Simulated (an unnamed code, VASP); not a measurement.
# La2O3 in two plane-wave programs

One calculation is typed for both programs; each brings its own data sets. How far apart do they land? Of the first pair: The structure shown is the start of the unnamed-code relaxation below; VASP solves that cell, so the two are compared at the walk's first step.

Program: the unnamed code. Level of theory: plane waves, with VASP 6.6.1 beside it; LDA. Results are calculated unless marked as measured.

## Step 1: Set-up

It takes space group P-3m1 (No. 164, trigonal). Conventional cell: a = 3.956 Å, b = 3.956 Å, c = 5.678 Å, α = 90.00°, β = 90.00°, γ = 120.00°. Nearest to O lie 4 La at 2.37 to 2.39 Å. Nearest to O lie 6 La at 2.64 Å. Nearest to La lie 7 O at 2.37 to 2.64 Å. Farther neighbours and most contacts between anions are not listed.

## Step 2: unnamed code: relaxation, LDA

The unnamed code runs on its PAW soft_1 files.

The two programs are compared at the cell with which this relaxation starts, whose forces are those of its first step.

The input, input.yaml:

```yaml
crystal:
  lattice:
    - [3.9555060945, 0.0, 0.0]
    - [-1.9777530473, 3.4255687627, 0.0]
    - [0.0, 0.0, 5.6775316444]
  atoms:
    - { symbol: O, position: [0.6666666667, 0.3333333333, 0.3447978582] }
    - { symbol: O, position: [0.3333333333, 0.6666666667, 0.6552021418] }
    - { symbol: O, position: [0.0, 0.0, 0.0] }
    - { symbol: La, position: [0.6666666667, 0.3333333333, 0.7661022997] }
    - { symbol: La, position: [0.3333333333, 0.6666666667, 0.2338977003] }
kpoints:
  mp_grid: { grid: [9, 9, 4] }
hamiltonian:
  xc: lda
  pseudopotentials: { kind: paw, paw: { folder: soft_1 }, xc_functional: pbe }
scf:
  occupations: { method: fixed }
output:
  forces: true
  stress: true
  eigenvalues: true
relax:
  adjacent_minimum: "off"
  f_tol: 0.001
  max_steps: 60
  cell: { stress_tol: 0.01, fix: [volume] }
```

Started as:

```sh
> dft run input.yaml --threads 4 --pin off --max-ram 16384MiB --backend cpu --events-out ev --progress --plain --runs-dir out
```

Numbers of over 12 decimals in the logs are rounded to 6 here.

What it wrote:

```text
Engine: dft, aarch64-unknown-linux-gnu
Pseudopotentials: kind: paw
Pseudopotential: O, paw, valence charge 6, recommended cutoff 420 eV (normal), soft_1/O.paw
Pseudopotential: La, paw, valence charge 11, recommended cutoff 420 eV (normal), soft_1/La.paw
Functional definition: SPW92
  exchange = slater_x
  correlation = pw_c
Crystal: 5 atoms, lattice volume = 76.930 Å³
Basis set: ecut = 420 eV, 1531 PW (Γ)
Bands: 25, of which v1, the nominal top of the filled ones, is band 20 counted from 1 (19 counted from 0)
Symmetry: 12 space group operations
Space group: P-3m1 (ITA 164), of the structure as read, at distance tolerance 4.3e-5 Å
k-points: 43 of 324
Non-local potential: O, projectors of the file, l = 0: 2, l = 1: 2, l = 2: 1
Non-local potential: La, projectors of the file, l = 0: 3, l = 1: 2, l = 2: 2, l = 3: 3
PAW form: soft (Blöchl's): semilocal exchange-correlation on the pseudo side does not see the compensation charge
PAW frozen core: O, regenerated for the run's functional, and the local potential with it (the file was generated under x = pbe(κ = 0.804, μ = 0.219515), c = pbe(β = 0.066725))
PAW frozen core: La, regenerated for the run's functional, and the local potential with it (the file was generated under x = pbe(κ = 0.804, μ = 0.219515), c = pbe(β = 0.066725))
PAW one-centre angular grid: O, 110 points (default); XC on 64 Gauss nodes
PAW one-centre angular grid: La, 590 points (default); XC on 64 Gauss nodes
Initial density: superposition of atomic densities (chi_scale 0.1, normalization cell, long waves kept (reshape's long-wave potential 0.02 eV rms))
Initial wavefunctions: pseudopotential atomic-orbital guess
Functional: x = slater, c = lda
SCF iter   1: F=—  HF=-13828.989420 eV  |F-HF|=—  |Δ(HF+E_count)|=         —  Δρ=7.19e-2  dr2=3.76e0  ethr=3.10e-3  ⟨swp⟩=3.7  Hψ=4323  notcnv=0  defer=89
preconditioner: auto → Resta (q_TF=auto, 2.447 Å⁻¹)  ε∞=5.9  [insulator: Δε(μ)=2.956 eV  Ē_g=11.512 eV  n_scr=22 (ndim 8)  ℏωp=25.4 eV  f_vac=0.000  ε∞_Penn≈5.9]
SCF iter   2: F=—  HF=-13828.404611 eV  |F-HF|=—  |Δ(HF+E_count)|=   5.85e-1  Δρ=3.21e-2  dr2=9.84e-1  ethr=3.10e-3  ⟨swp⟩=5.0  Hψ=2755  notcnv=0  defer=94
SCF iter   3: F=—  HF=-13828.284493 eV  |F-HF|=—  |Δ(HF+E_count)|=   1.20e-1  Δρ=1.55e-2  dr2=2.77e-1  ethr=2.46e-3  ⟨swp⟩=2.0  Hψ=1794  notcnv=0  defer=91
SCF iter   4: F=—  HF=-13828.236733 eV  |F-HF|=—  |Δ(HF+E_count)|=   4.78e-2  Δρ=4.24e-3  dr2=2.22e-2  ethr=6.92e-4  ⟨swp⟩=4.0  Hψ=1921  notcnv=0  defer=120
SCF iter   5: F=—  HF=-13828.233757 eV  |F-HF|=—  |Δ(HF+E_count)|=   2.98e-3  Δρ=1.78e-3  dr2=2.64e-3  ethr=5.54e-5  ⟨swp⟩=4.7  Hψ=2083  notcnv=0  defer=126
SCF iter   6: F=—  HF=-13828.234381 eV  |F-HF|=—  |Δ(HF+E_count)|=   6.24e-4  Δρ=1.97e-3  dr2=2.57e-3  ethr=6.59e-6  ⟨swp⟩=2.9  Hψ=1945  notcnv=0  defer=128
SCF iter   7: F=—  HF=-13828.233950 eV  |F-HF|=—  |Δ(HF+E_count)|=   4.31e-4  Δρ=2.41e-4  dr2=4.39e-5  ethr=6.42e-6  ⟨swp⟩=2.5  Hψ=1522  notcnv=0  defer=128
SCF iter   8: F=—  HF=-13828.233959 eV  |F-HF|=—  |Δ(HF+E_count)|=   9.35e-6  Δρ=5.07e-5  dr2=1.72e-6  ethr=1.10e-7  ⟨swp⟩=2.0  Hψ=1924  notcnv=0  defer=128
SCF iter   9: F=-13828.233959 eV  HF=-13828.233959 eV  |F-HF|=2.38e-8  |Δ(HF+E_count)|=   1.72e-7  Δρ=8.30e-6  dr2=5.04e-8  ethr=2.50e-10  ⟨swp⟩=15.3  Hψ=7820  notcnv=0
SCF 1 converged in 9 iterations: F = -13828.233959 eV  dr2 = 5.04e-8
  greatest PAW one-centre occupation: 0.972 electrons in one spin orbital (limit 2), on the La atom at site 4 (counted from 0), in its partial waves of l = 0
relax step   1: F+E_penalty+E_count = -13828.23395907 eV  Δ(F+E_penalty+E_count) = +0.000e0 eV  max|allowed force component| = 7.423e-1 eV/Å  Δτ_max = 0.0000 Å  P = -1.722 GPa  Ω = 76.930 Å³  fix = [volume]  reactions: volume -1.722 GPa  (9 SCF iters, dr2 threshold 1.00e-7 eV, accepted)
[...]
relax step  11: F+E_penalty+E_count = -13828.30771129 eV  Δ(F+E_penalty+E_count) = +3.287e-5 eV  max|allowed force component| = 4.711e-5 eV/Å  Δτ_max = 0.0000 Å  P = +1.261 GPa  Ω = 76.930 Å³  fix = [volume]  reactions: volume +1.261 GPa  stress off target by 1.37e-2 GPa on what of the cell is left free  SCF on the basis re-selected at this cell (its energy is not comparable with the rows above)  (6 SCF iters)
[...]
relax step  12: F+E_penalty+E_count = -13828.30771204 eV  Δ(F+E_penalty+E_count) = -7.460e-7 eV  max|allowed force component| = 5.280e-5 eV/Å  Δτ_max = 0.0001 Å  P = +1.268 GPa  Ω = 76.930 Å³  energy of the carried Pulay correction = +2.648e-8 eV  fix = [volume]  reactions: volume +1.268 GPa  (6 SCF iters, dr2 threshold 4.72e-10 eV, accepted)
[...]
relax step  13: F+E_penalty+E_count = -13828.30769497 eV  Δ(F+E_penalty+E_count) = +1.707e-5 eV  max|allowed force component| = 4.657e-5 eV/Å  Δτ_max = 0.0000 Å  P = +1.268 GPa  Ω = 76.930 Å³  fix = [volume]  reactions: volume +1.268 GPa  stress off target by 9.53e-4 GPa on what of the cell is left free  SCF on the basis re-selected at this cell (its energy is not comparable with the rows above)  (4 SCF iters)
basis re-selected at this cell: Δ(F+E_penalty+E_count) = +1.707e-5 eV, ΔP = +0.000 GPa vs the last step (what re-selecting the basis moved, of the pressure what is left beyond the Pulay correction that the steps carried, after the strain that the cell walked since its last selection, with what the two solves' SCF thresholds leave and, on support functions, any second-order correction that the steps lacked; it is no m [...]
SCF converged after 4 iterations
Free energy (F): -13828.307695 eV
Harris-Foulkes:  -13828.307695 eV  (|F-HF|=3.64e-12)
Internal energy: -13828.307695 eV  (E = F + TS)
E sigma→0 (E₀):  -13828.307695 eV
Fermi energy:    10.116668 eV
--- Per-component energies (eV) ---
  E_band       = 13.289773
  E_kinetic    = 883.431933
  E_local      = -1422.278327  (includes V_loc(G=0)·N_el)
  E_nonlocal   = 344.704370
  E_hartree    = 530.702938
  E_xc         = -500.036381
  E_vxc        = -567.800455  (∫ρ·V_xc dr)
  E_paw        = -10943.392945  (= ΣΔE_a)
  E_vpaw       = -286.176014  (= ΣTr[D̂ρ^β])
  E_aug_tail   = 0.002343  (compensation charges beyond the density's cutoff)
  E_ewald      = -2722.376042
  E_core_change = 0.934417  (= ΣΔE_core)
  E_smearing   = -0.000000  (= −TS)
  E_closure    = -0.000000  (closes the sum)
  Σ components = -13828.307695   (vs F -13828.307695, Δ=0.00e0)
--- Forces (eV/Å), atoms counted from 1 ---
  atom   1  O     -0.00000000    -0.00000000    -0.00002253
  atom   2  O      0.00000000     0.00000000     0.00002253
  atom   3  O      0.00000000    -0.00000000     0.00000000
  atom   4  La     0.00000000     0.00000000    -0.00004657
  atom   5  La    -0.00000000    -0.00000000     0.00004657
  max |Σ_I F_I| component: 5.44e-17 eV/Å
--- Stress (GPa, compression-positive) ---
        1.267068      -0.000000       0.000000
       -0.000000       1.267068       0.000000
        0.000000       0.000000       1.268497
  P = ⅓ Tr σ = 1.2675 GPa (12.675 kbar)
--- Band table (eV; the first three rows and the last of 43) ---
  k-point 0: bands = [... 16 lower, 8.2607, 9.6299, 9.6299, 9.9157, 14.4375, 14.6156, 14.6156, 15.5533, ... 1 higher]
  k-point 1: bands = [... 16 lower, 8.7184, 9.5830, 9.6962, 9.6962, 14.5914, 14.7134, 14.7134, 15.4774, ... 1 higher]
  k-point 2: bands = [... 16 lower, 8.9900, 9.1799, 9.7729, 9.7729, 14.8065, 14.8065, 14.8461, 15.2769, ... 1 higher]
  k-point 42: bands = [... 16 lower, 9.5180, 9.8319, 9.8319, 9.9251, 14.3523, 14.9901, 15.1578, 15.1578, ... 1 higher]
--- Relaxed structure (10 steps of the walk, 9 accepted, 3 SCFs on fresh bases) ---
  F+E_penalty+E_count = -13828.30769497 eV   max|allowed force component| = 4.657e-5 eV/Å   (the final SCF, on the basis selected at the relaxed cell)
  cell:  # Å, volume = 76.9297 Å³
    - [3.877009, 2.8294744174315863e-11, 0]
    - [-1.938505, 3.357589, -4.446268580603504e-18]
    - [0, -7.369237727990541e-18, 5.909762]
  atoms:
    - { symbol: O, position: [0.666667, 0.333333, 0.352773] }
    - { symbol: O, position: [0.333333, 0.666667, 0.647227] }
    - { symbol: O, position: [0, 0, 2.0624074327076507e-19] }
    - { symbol: La, position: [0.666667, 0.333333, 0.756908] }
    - { symbol: La, position: [0.333333, 0.666667, 0.243092] }
```

The job ended after 17 s (4 threads of Arm Neoverse V2, shared host; peak memory 0.42 GiB).

In the SCF lines HF is the Harris–Foulkes energy and dr2 the Hartree energy of the density residual, in eV; the loop may stop once dr2 is under the threshold and the program's other checks hold. Hψ counts applications of the Hamiltonian.

## Step 3: VASP: single point, LDA, start cell, pair 1

The same cell, functional (in two slightly different forms) and mesh now go to VASP, with its own data sets.

Lines of VASP's logs that name or quote its potential files are left out.

The input, INCAR:

```
SYSTEM = La2O3
PREC = Accurate
ENCUT = 520
EDIFF = 1E-06
NELM = 200
ISMEAR = 0
SIGMA = 0.01
LREAL = .FALSE.
ALGO = Normal
GGA = CA
NBANDS = 26
LASPH = .TRUE.
LORBIT = 11
LWAVE = .FALSE.
LCHARG = .FALSE.
ISIF = 2
GGA_COMPAT = .FALSE.
EFERMI = MIDGAP
LMAXMIX = 6
KPAR = 2
```

The input, POSCAR:

```
La2O3
1.0
    3.9555060000      0.0000000000      0.0000000000
   -1.9777530000      3.4255690000      0.0000000000
    0.0000000000      0.0000000000      5.6775320000
O La
3 2
Direct
    0.6666666180      0.3333332360      0.3447978805
    0.3333333820      0.6666667640      0.6552021195
    0.0000000000      0.0000000000      0.0000000000
    0.6666666180      0.3333332360      0.7661022430
    0.3333333820      0.6666667640      0.2338977570
```

The input, KPOINTS:

```
Automatic mesh
0
Gamma
9 9 4
0 0 0
```

Potentials, in the order of the species: O and La (LDA family, release 64).

Started as:

```sh
> mpirun -np 2 vasp_std
```

What it wrote:

```text
[banner, memory and clock lines left out]
running    2 mpi-ranks, on    1 nodes
 distrk:  each k-point on    1 cores,    2 groups
 distr:  one band on    1 cores,    1 groups

 POSCAR found type information on POSCAR O La
 POSCAR found :  2 types and       5 ions
 LDA part: xc-table for (Slater(with rela. corr.)+CA(PZ))
 , standard interpolation
 POSCAR, INCAR and KPOINTS ok, starting setup
 FFT: planning ... GRIDC
 FFT: planning ... GRID_SOFT
 FFT: planning ... GRID
 WAVECAR not read
 entering main loop
       N       E                     dE             d eps       ncg     rms          rms(c)
DAV:   1     0.468151353106E+03    0.46815E+03   -0.15485E+04  2268   0.242E+03
DAV:   2     0.810852337373E+02   -0.38707E+03   -0.37578E+03  3132   0.379E+02
DAV:   3    -0.340470439501E+02   -0.11513E+03   -0.11229E+03  3844   0.204E+02
DAV:   4    -0.502123733963E+02   -0.16165E+02   -0.16137E+02  3838   0.803E+01
DAV:   5    -0.512484515786E+02   -0.10361E+01   -0.10355E+01  3888   0.243E+01    0.146E+01
DAV:   6    -0.460953484847E+02    0.51531E+01   -0.47986E+01  3552   0.404E+01    0.763E+00
DAV:   7    -0.459168502484E+02    0.17850E+00   -0.51993E+00  4384   0.225E+01    0.350E+00
DAV:   8    -0.458373995870E+02    0.79451E-01   -0.58147E-01  3760   0.617E+00    0.104E+00
DAV:   9    -0.458208856925E+02    0.16514E-01   -0.94440E-02  4048   0.242E+00    0.340E-01
DAV:  10    -0.458217490834E+02   -0.86339E-03   -0.21456E-02  3776   0.985E-01    0.170E-01
DAV:  11    -0.458221358321E+02   -0.38675E-03   -0.82175E-03  4152   0.651E-01    0.139E-01
DAV:  12    -0.458219164940E+02    0.21934E-03   -0.29407E-03  3736   0.328E-01    0.464E-02
DAV:  13    -0.458219262003E+02   -0.97062E-05   -0.95735E-04  4008   0.211E-01    0.318E-02
DAV:  14    -0.458219099577E+02    0.16243E-04   -0.14402E-04  4000   0.104E-01    0.761E-03
DAV:  15    -0.458219104033E+02   -0.44561E-06   -0.82398E-06  3408   0.216E-02
   1 F= -.45821910E+02 E0= -.45821910E+02  d E =0.000000E+00
```

Parts of OUTCAR (step 3):

```text
ion  position               nearest neighbor table
   1  0.667  0.333  0.345-   5 2.37   5 2.37   5 2.37   4 2.39
   2  0.333  0.667  0.655-   4 2.37   4 2.37   4 2.37   5 2.39
   3  0.000  0.000  0.000-   4 2.64   5 2.64   4 2.64   5 2.64   4 2.64   5 2.64
   4  0.667  0.333  0.766-   2 2.37   2 2.37   2 2.37   1 2.39   3 2.64   3 2.64   3 2.64   5 3.50
                             5 3.50   5 3.50
   5  0.333  0.667  0.234-   1 2.37   1 2.37   1 2.37   2 2.39   3 2.64   3 2.64   3 2.64   4 3.50
                             4 3.50   4 3.50

  LATTYP: Found a hexagonal cell.
 ALAT       =     3.9555060000
 C/A-ratio  =     1.4353491058

 Subroutine GETGRP returns: Found 12 space group operations
 (whereof 12 operations were pure point group operations)

The static configuration has the point symmetry D_3d.

 Found     43 irreducible k-points:

   k-points           NKPTS =     43   k-points in BZ     NKDIM =     43   number of bands    NBANDS=     26

   dimension x,y,z NGX =    30 NGY =   30 NGZ =   42
   dimension x,y,z NGXF=    60 NGYF=   60 NGZF=   84

   ENCUT  =  520.0 eV  38.22 Ry    6.18 a.u.   7.35  7.35 10.56*2*pi/ulx,y,z

   NELECT =      40.0000    total number of electrons

 k-points in reciprocal lattice and weights: Automatic mesh
   0.00000000  0.00000000  0.00000000       0.003
   0.11111111 -0.00000000  0.00000000       0.019
   0.22222222 -0.00000000  0.00000000       0.019
   0.33333333 -0.00000000  0.00000000       0.019
   0.44444444 -0.00000000  0.00000000       0.019
   0.11111111  0.11111111  0.00000000       0.019
   0.22222222  0.11111111  0.00000000       0.037
   0.33333333  0.11111111  0.00000000       0.037
   0.44444444  0.11111111  0.00000000       0.019
[...]
0.33333333  0.22222222  0.50000000       0.037
   0.33333333  0.33333333  0.50000000       0.006

 average (electrostatic) potential at core
       1 -67.6062       2 -67.6062       3 -67.1806       4 -94.3267       5 -94.3267

 E-fermi :   8.1320

 k-point     1 :       0.0000    0.0000    0.0000
  band No.  band energies     occupation
    ...
     16       4.4811      2.00000
     17       4.4943      2.00000
     18       5.8585      2.00000
     19       5.8585      2.00000
     20       6.0942      2.00000
     21      10.3357      0.00000
     22      10.3357      0.00000
     23      10.7080      0.00000
     24      11.6857      0.00000
     25      11.7287      0.00000
    ...

 k-point     2 :       0.1111   -0.0000    0.0000
  band No.  band energies     occupation
    ...
     16       4.5288      2.00000
     17       4.9088      2.00000
     18       5.6555      2.00000
     19       5.8556      2.00000
     20       6.0615      2.00000
     21      10.4344      0.00000
     22      10.4533      0.00000
     23      10.8239      0.00000
     24      11.6431      0.00000
     25      11.7085      0.00000
    ...

 k-point     3 :       0.2222   -0.0000    0.0000
  band No.  band energies     occupation
    ...
     16       4.6162      2.00000
     17       5.1806      2.00000
     18       5.3781      2.00000
     19       5.8860      2.00000
     20       6.0821      2.00000
     21      10.5206      0.00000
     22      10.7435      0.00000
     23      10.8791      0.00000
     24      11.6324      0.00000
     25      11.6424      0.00000
    ...

  Total       -1.4050018     -1.4050020      0.2666568      0.0000000      0.0000000      0.0000000
  in kB      -29.2612650    -29.2612704      5.5535263      0.0000000      0.0000000      0.0000000
  external PRESSURE =     -17.6563364 kB  Pullay stress =       0.0000000 kB

  energy-cutoff  :      520.00
  volume of cell :       76.93
      direct lattice vectors                 reciprocal lattice vectors
     3.955506000  0.000000000  0.000000000     0.252812156  0.145961153  0.000000000
    -1.977753000  3.425569000  0.000000000     0.000000000  0.291922305  0.000000000
     0.000000000  0.000000000  5.677532000     0.000000000  0.000000000  0.176132869

 POSITION                                       TOTAL-FORCE (eV/Angst)
 -----------------------------------------------------------------------------------
      1.97775      1.14186      1.95760         0.000000      0.000000     -0.055327
      0.00000      2.28371      3.71993        -0.000000     -0.000000      0.055327
      0.00000      0.00000      0.00000         0.000000     -0.000000      0.000000
      1.97775      1.14186      4.34957         0.000000     -0.000000     -0.731140
      0.00000      2.28371      1.32796        -0.000000      0.000000      0.731140
 -----------------------------------------------------------------------------------
    total drift:                               -0.000000      0.000000     -0.000000

  FREE ENERGIE OF THE ION-ELECTRON SYSTEM (eV)
  ---------------------------------------------------
  free  energy   TOTEN  =       -45.8219104033 eV

  energy  without entropy=      -45.8219104033  energy(sigma->0) =      -45.82191040

 total charge
# of ion       s       p       d       f       tot
--------------------------------------------------
    1        1.560   3.446   0.000   0.000   5.006
    2        1.560   3.446   0.000   0.000   5.006
    3        1.547   3.395   0.000   0.000   4.941
    4        2.038   5.687   0.679   0.271   8.675
    5        2.038   5.687   0.679   0.271   8.675
--------------------------------------------------
tot          8.742  21.661   1.358   0.543  32.303

[... 3 further parts left out ...]
```

The run ends at a pressure of -1.77 GPa, with forces up to 0.73 eV/Å.

## Step 4: Comparison

Known differences besides the potentials themselves: the two LDA forms differ slightly; fixed occupations in the unnamed code, narrow Gaussian smearing in VASP; the cutoff is 420 eV in the unnamed code and 520 eV in VASP; VASP's log shows a relativistic correction to its local exchange, the unnamed code's none. Total energies have different zeros and are not compared.

Forces (eV/Å; atoms numbered as in POSCAR):

```
atom       unnamed x, y, z          VASP x, y, z
  O1  0.000, 0.000, -0.056  0.000, 0.000, -0.055
  O2   0.000, 0.000, 0.056   0.000, 0.000, 0.055
  O3   0.000, 0.000, 0.000   0.000, 0.000, 0.000
 La4  0.000, 0.000, -0.742  0.000, 0.000, -0.731
 La5   0.000, 0.000, 0.742   0.000, 0.000, 0.731
```

The forces differ by 4.1 meV/Å r.m.s., which is 1.5 % of the r.m.s. force of 0.268 eV/Å (both taken over all components).

## Step 5: unnamed code: relaxation, LDA

This run makes the geometry at which the two programs are then compared.

The structure compared here is the end of the unnamed-code relaxation.

This is the run of step 2 again, met here at its other cell.

(Continued in part 2 of 2.)

[Lines on the potential files, build, host, timing and source positions are cut from VASP's logs without a mark.]

[Logs are printed without paths, hosts, clocks, repeated set-up lines and the standing remarks that a program may print on its own settings, such as how far it seeks lower states.]

[Hosts, paths, dates, database ids (printed as entryN), source tags and the programs' standing remarks are cut or masked in the printed files.]

[VASP runs that did not converge can be left out without a line of their own.]
